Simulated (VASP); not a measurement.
# CaAu5 (F-43m) in VASP: a series of runs

The runs below take CaAu5 through single point, with r2SCAN.

All numbers are computed with VASP 6.6.1; they aren't measurements. Logs are shortened: lines on timing, memory, paths and dates and some standing lists are left out, and cuts for length are marked.

### Step 1. The cell of the first run

Symmetry: F-43m, No. 216, cubic system. Conventional cell: a = 7.579 Å, b = 7.579 Å, c = 7.579 Å, α = 90.00°, β = 90.00°, γ = 90.00°. Within 4.1 Å of Ca (site symmetry -43m) lie 16 Au at 3.14 to 3.28 Å. Au (site symmetry -43m) has 12 Au at 3.14 Å and 4 Ca at 3.28 Å within 4.1 Å. Au (site symmetry 3m) has 9 Au at 2.67 to 3.14 Å and 3 Ca at 3.14 Å within 3.5 Å.

### Step 2. Single point, r2SCAN

Input file POSCAR:

```
CaAu5
1.0
    0.0000000000      3.7892959101      3.7892959101
    3.7892959101      0.0000000000      3.7892959101
    3.7892959101      3.7892959101      0.0000000000
Ca Au
1 5
Direct
    0.0000000000      0.0000000000      0.0000000000
    0.7500000000      0.7500000000      0.7500000000
    0.3752635601      0.8742093196      0.3752635601
    0.3752635601      0.3752635601      0.8742093196
    0.3752635601      0.3752635601      0.3752635601
    0.8742093196      0.3752635601      0.3752635601
```

Input file INCAR.step1:

```
  PREC = Accurate
  ENCUT = 520
  ISMEAR = 0
  SIGMA = 0.1
  LREAL = F
  LASPH = T
  NELM = 100
  NBANDS = 42
  GGA = PE
  ALGO = Normal
  EDIFF = 1E-4
  LWAVE = T
  LCHARG = F
```

Input file INCAR.step2:

```
  PREC = Accurate
  ENCUT = 520
  EDIFF = 1E-7
  ISMEAR = 0
  SIGMA = 0.1
  LREAL = F
  LASPH = T
  NELM = 100
  ALGO = Normal
  ISIF = 2
  LWAVE = F
  LCHARG = T
  METAGGA = R2SCAN
  LMIXTAU = T
  LELF = T
  LVHAR = T
  NBANDS = 42
  ISTART = 1
```

Input file KPOINTS:

```
Automatic mesh
0
Gamma
  8 8 8
```

Potentials or basis: VASP PAW PBE potentials, release 64 (Ca_sv, Au).

Started as:

```console
cat potpaw_PBE.64/Ca_sv/POTCAR potpaw_PBE.64/Au/POTCAR > POTCAR
cp INCAR.step1 INCAR
mpirun -np 1 vasp_std > vasp.out
cp INCAR.step2 INCAR
mpirun -np 1 vasp_std > vasp.out
```

OUTCAR:

```text
PREC = Accurate
   ENCUT = 520
   EDIFF = 1E-7
   ISMEAR = 0
   LREAL = F
   LASPH = T
   NELM = 100
   ISIF = 2
   METAGGA = R2SCAN
   ISTART = 1

 ion  position               nearest neighbor table
   1  0.000  0.000  0.000-   3 3.14   4 3.14   6 3.14   5 3.14   5 3.14   5 3.14   4 3.14   3 3.14
                             6 3.14   3 3.14   4 3.14   6 3.14   2 3.28   2 3.28   2 3.28   2 3.28
   2  0.750  0.750  0.750-   3 3.14   4 3.14   4 3.14   6 3.14   3 3.14   6 3.14   5 3.14   5 3.14
                             5 3.14   3 3.14   4 3.14   6 3.14   1 3.28   1 3.28   1 3.28   1 3.28
   3  0.375  0.874  0.375-   4 2.67   5 2.67   6 2.67   4 2.69   5 2.69   6 2.69   2 3.14   2 3.14
                             2 3.14   1 3.14   1 3.14   1 3.14
   4  0.375  0.375  0.874-   3 2.67   5 2.67   6 2.67   5 2.69   3 2.69   6 2.69   2 3.14   2 3.14
                             2 3.14   1 3.14   1 3.14   1 3.14
   5  0.375  0.375  0.375-   3 2.67   4 2.67   6 2.67   4 2.69   3 2.69   6 2.69   2 3.14   2 3.14
                             2 3.14   1 3.14   1 3.14   1 3.14
   6  0.874  0.375  0.375-   3 2.67   4 2.67   5 2.67   5 2.69   4 2.69   3 2.69   2 3.14   2 3.14
                             2 3.14   1 3.14   1 3.14   1 3.14

  LATTYP: Found a face centered cubic cell.
 ALAT       =     7.5785918202

  Lattice vectors:

 A1 = (   0.0000000000,   3.7892959101,   3.7892959101)
 A2 = (   3.7892959101,   0.0000000000,   3.7892959101)
 A3 = (   3.7892959101,   3.7892959101,   0.0000000000)

Analysis of symmetry for initial positions (statically):
=====================================================================
 Subroutine PRICEL returns:
 Original cell was already a primitive cell.

 Routine SETGRP: Setting up the symmetry group for a
 face centered cubic supercell.

 Subroutine GETGRP returns: Found 24 space group operations
 (whereof 24 operations were pure point group operations)
 out of a pool of 48 trial point group operations.

The static configuration has the point symmetry T_d .

Analysis of symmetry for dynamics (positions and initial velocities):
=====================================================================
 Subroutine PRICEL returns:
 Original cell was already a primitive cell.

 Routine SETGRP: Setting up the symmetry group for a
 face centered cubic supercell.

 Subroutine GETGRP returns: Found 24 space group operations
 (whereof 24 operations were pure point group operations)
 out of a pool of 48 trial point group operations.

The dynamic configuration has the point symmetry T_d .

 Subroutine INISYM returns: Found 24 space group operations
 (whereof 24 operations are pure point group operations),
 and found     1 'primitive' translations

----------------------------------------------------------------------------------------

[... 105 lines left out ...]
   NFREE  =      0    steps in history (QN), initial steepest desc. (CG)
   ISIF   =      2    stress and relaxation
   ISYM   =      2    0-nonsym 1-usesym 2-fastsym
   POTIM  = 0.5000    time-step for ionic-motion
   TEBEG  =    0.0;   TEEND  =   0.0 temperature during run
   PSTRESS=    0.0 pullay stress
   NELECT =      65.0000    total number of electrons
   NUPDOWN=      -1.0000    fix difference up-down
   EMIN   =  10.00;   EMAX   =-10.00  energy-range for DOS
   EFERMI =   0.00;   METHOD = LEGACY
   ISMEAR =     0;   SIGMA  =   0.10  broadening in eV -4-tet -1-fermi 0-gaus
   EFERMI_NEDOS =   21; number of points for ismear=-14 and -15
   IALGO  =     38    algorithm
   IMIX   =      4    mixing-type and parameters
     AMIX     =   0.40;   BMIX     =  1.00
     AMIX_MAG =   1.60;   BMIX_MAG =  1.00
  volume/ion in A,a.u.               =      18.14       122.39
  Fermi-wavevector in a.u.,A,eV,Ry     =   1.378724  2.605411 25.863052  1.900881
  Thomas-Fermi vector in A             =   2.503760
   LORBIT       =      0    0 simple, 1 ext, 2 COOP (PROOUT), +10 PAW based schemes
   METAGGA = R2SCAN    functional components
   LHFCALC =     F    Hartree Fock is set to
   AEXX    =    0.0000 exact exchange contribution
   IVDW    =     0    specifies the selected vdW correction
   LEPSILON=     F    determine dielectric tensor
   LRPA    =     F    only Hartree local field effects (RPA)
 non-spin polarized calculation
 Gauss-broadening in eV      SIGMA  =   0.10
  energy-cutoff  :      520.00
  volume of cell :      108.82
 maximum number of plane-waves:      2954
   NGX = 19   NGY = 19   NGZ = 19

 number of electron      65.0000012 magnetization

 Free energy of the ion-electron system (eV)
  ---------------------------------------------------
  ext. energy  EPLUGINS =         0.00000000
  ---------------------------------------------------
  free energy    TOTEN  =      -262.32530149 eV

  energy without entropy =     -262.31686303  energy(sigma->0) =     -262.32108226

 E-fermi :   8.7690     XC(G=0): -12.8870

 val. band max:        8.7673607523   @ k =   0.0000   0.0000   0.0000
 cond. band min:       8.8502360197   @ k =   0.1250   0.1250   0.0000
 fundamental gap:      0.0828752673
 Fermi energy:         8.7690418748

 k-point     1 :       0.0000    0.0000    0.0000
  band No.  band energies     occupation
      1     -34.2074      2.00000
      2     -14.3876      2.00000
      3     -14.3876      2.00000
      4     -14.3875      2.00000
      5      -1.8644      2.00000
      6       0.4179      2.00000
[... 1069 lines left out ...]
     41      15.0021      0.00000
     42      16.1061      0.00000

 [... further k-points ...]
[... 5 lines left out ...]
  --------------------------------------------------------------------------------------
  -------------------------------------------------------------------------------------
  Total        8.4151227      8.4151227      8.4151227     -0.0000000     -0.0000000     -0.0000000
  in kB      123.8983369    123.8983369    123.8983369     -0.0000000     -0.0000000     -0.0000000
  external PRESSURE =     123.8983369 kB  Pullay stress =       0.0000000 kB

 VOLUME and BASIS-vectors are now :
 -----------------------------------------------------------------------------
  energy-cutoff  :      520.00
  volume of cell :      108.82
      direct lattice vectors                 reciprocal lattice vectors
     0.000000000  3.789295910  3.789295910    -0.131950635  0.131950635  0.131950635
     3.789295910  0.000000000  3.789295910     0.131950635 -0.131950635  0.131950635
     3.789295910  3.789295910  0.000000000     0.131950635  0.131950635 -0.131950635

 POSITION                                       TOTAL-FORCE (eV/Angst)
 -----------------------------------------------------------------------------------
      0.00000      0.00000      0.00000        -0.000000     -0.000000     -0.000000
      5.68394      5.68394      5.68394        -0.000000     -0.000000     -0.000000
      4.73462      2.84397      4.73462        -0.000685      0.000685     -0.000685
      4.73462      4.73462      2.84397        -0.000685     -0.000685      0.000685
      2.84397      2.84397      2.84397         0.000685      0.000685      0.000685
      2.84397      4.73462      4.73462         0.000685     -0.000685     -0.000685
 -----------------------------------------------------------------------------------
    total drift:                                0.000000      0.000000      0.000000

  FREE ENERGIE OF THE ION-ELECTRON SYSTEM (eV)
  ---------------------------------------------------
  free  energy   TOTEN  =      -262.3253014940 eV

  energy  without entropy=     -262.3168630290  energy(sigma->0) =     -262.32108226
```

OSZICAR.step1:

```text
N       E                     dE             d eps       ncg     rms          rms(c)
DAV:   1     0.484304713068E+03    0.48430E+03   -0.32904E+04  2436   0.151E+03
DAV:   2    -0.400044914575E+01   -0.48831E+03   -0.46395E+03  2572   0.366E+02
DAV:   3    -0.222180083528E+02   -0.18218E+02   -0.17709E+02  3018   0.666E+01
DAV:   4    -0.229182449197E+02   -0.70024E+00   -0.69795E+00  3458   0.101E+01
DAV:   5    -0.229287413737E+02   -0.10496E-01   -0.10488E-01  2974   0.131E+00    0.210E+01
DAV:   6    -0.201175243060E+02    0.28112E+01   -0.90523E+00  2732   0.191E+01    0.144E+01
DAV:   7    -0.200810280003E+02    0.36496E-01   -0.47838E-01  2844   0.410E+00    0.771E+00
DAV:   8    -0.200444899608E+02    0.36538E-01   -0.47017E-02  2924   0.152E+00    0.621E-01
DAV:   9    -0.200437294189E+02    0.76054E-03   -0.38231E-03  3010   0.421E-01    0.127E-01
DAV:  10    -0.200436610635E+02    0.68355E-04   -0.36486E-04  2396   0.119E-01
   1 F= -.20043661E+02 E0= -.20039060E+02  d E =-.920194E-02
```

Wall time 4.9 min (1 thread of Intel Xeon 6975P-C (Granite Rapids), shared host); peak memory 0.32 GiB.

What came out:

```
Free energy            : -262.3253 eV
Pressure               : 12.4 GPa
Band gap on the k mesh : zero (an odd number of electrons rules out a gap without spin polarisation)
```

Levels at points of the mesh, in eV from the Fermi level:
| k point | band 28 | band 29 | band 30 | band 31 | band 32 | band 33 | band 34 | band 35 | band 36 | band 37 |
| --- | --- | --- | --- | --- | --- | --- | --- | --- | --- | --- |
| (0.00, 0.00, 0.00) | -1.83 | -1.83 | -1.83 | -0.73 | 0.00 | 0.00 | 0.00 | 1.81 | 2.16 | 2.16 |
| (0.50, 0.00, 0.00) | -3.61 | -3.30 | -3.30 | -1.83 | -0.65 | 0.67 | 0.67 | 2.44 | 2.44 | 2.51 |
| (0.50, 0.50, 0.00) | -3.46 | -3.46 | -3.16 | -3.14 | -1.82 | 0.26 | 0.26 | 1.32 | 3.45 | 3.85 |

Caveat: the cell stands under pressure; the PAW data sets were made with another functional, which shifts forces and pressure a little; spin-orbit coupling is left out, which moves the levels of the heavy elements.

### Step 3. Single point, r2SCAN

This run uses another cell than the first one, of 19.10 Å³/atom.

Input file POSCAR:

```
CaAu5
1.0
    0.0000000000      3.8551477145      3.8551477145
    3.8551477145      0.0000000000      3.8551477145
    3.8551477145      3.8551477145      0.0000000000
Ca Au
1 5
Direct
    0.0000000000      0.0000000000      0.0000000000
    0.7500000000      0.7500000000      0.7500000000
    0.3752875856      0.8741372433      0.3752875856
    0.3752875856      0.3752875856      0.8741372433
    0.3752875856      0.3752875856      0.3752875856
    0.8741372433      0.3752875856      0.3752875856
```

INCAR.step1 is that of step 2.

Changes to INCAR.step2 since step 2:

```diff
@@ -2,3 +2,3 @@
   ENCUT = 520
-  EDIFF = 1E-7
+  EDIFF = 1E-6
   ISMEAR = 0
```

Input file KPOINTS:

```
regular mesh
0
Gamma
  8 8 8
```

Potentials or basis: VASP PAW PBE potentials, release 64 (Ca_sv, Au).

Started as:

```console
cat potpaw_PBE.64/Ca_sv/POTCAR potpaw_PBE.64/Au/POTCAR > POTCAR
cp INCAR.step1 INCAR
mpirun -np 1 vasp_std > vasp.out
cp INCAR.step2 INCAR
mpirun -np 1 vasp_std > vasp.out
```

It took 4.9 min on 1 thread of Intel Xeon 6975P-C (Granite Rapids), shared host; peak memory 0.35 GiB.

It converged, with:

| Quantity | Value |
| --- | --- |
| Free energy | -262.6217 eV |
| Pressure | 4.3 GPa |
| Band gap on the k mesh | zero (an odd number of electrons rules out a gap without spin polarisation) |

Levels at points of the mesh, in eV from the Fermi level:
| k point | band 30 | band 31 | band 32 | band 33 | band 34 | band 35 |
| --- | --- | --- | --- | --- | --- | --- |
| (0.00, 0.00, 0.00) | -1.89 | -0.65 | 0.10 | 0.10 | 0.10 | 1.64 |
| (0.50, 0.00, 0.00) | -3.22 | -1.89 | -0.64 | 0.69 | 0.69 | 2.28 |
| (0.50, 0.50, 0.00) | -3.10 | -3.07 | -1.78 | 0.15 | 0.15 | 1.24 |

Caveat: the cell stands under pressure; the PAW data sets were made with another functional, which shifts forces and pressure a little; spin-orbit coupling is left out, which moves the levels of the heavy elements.
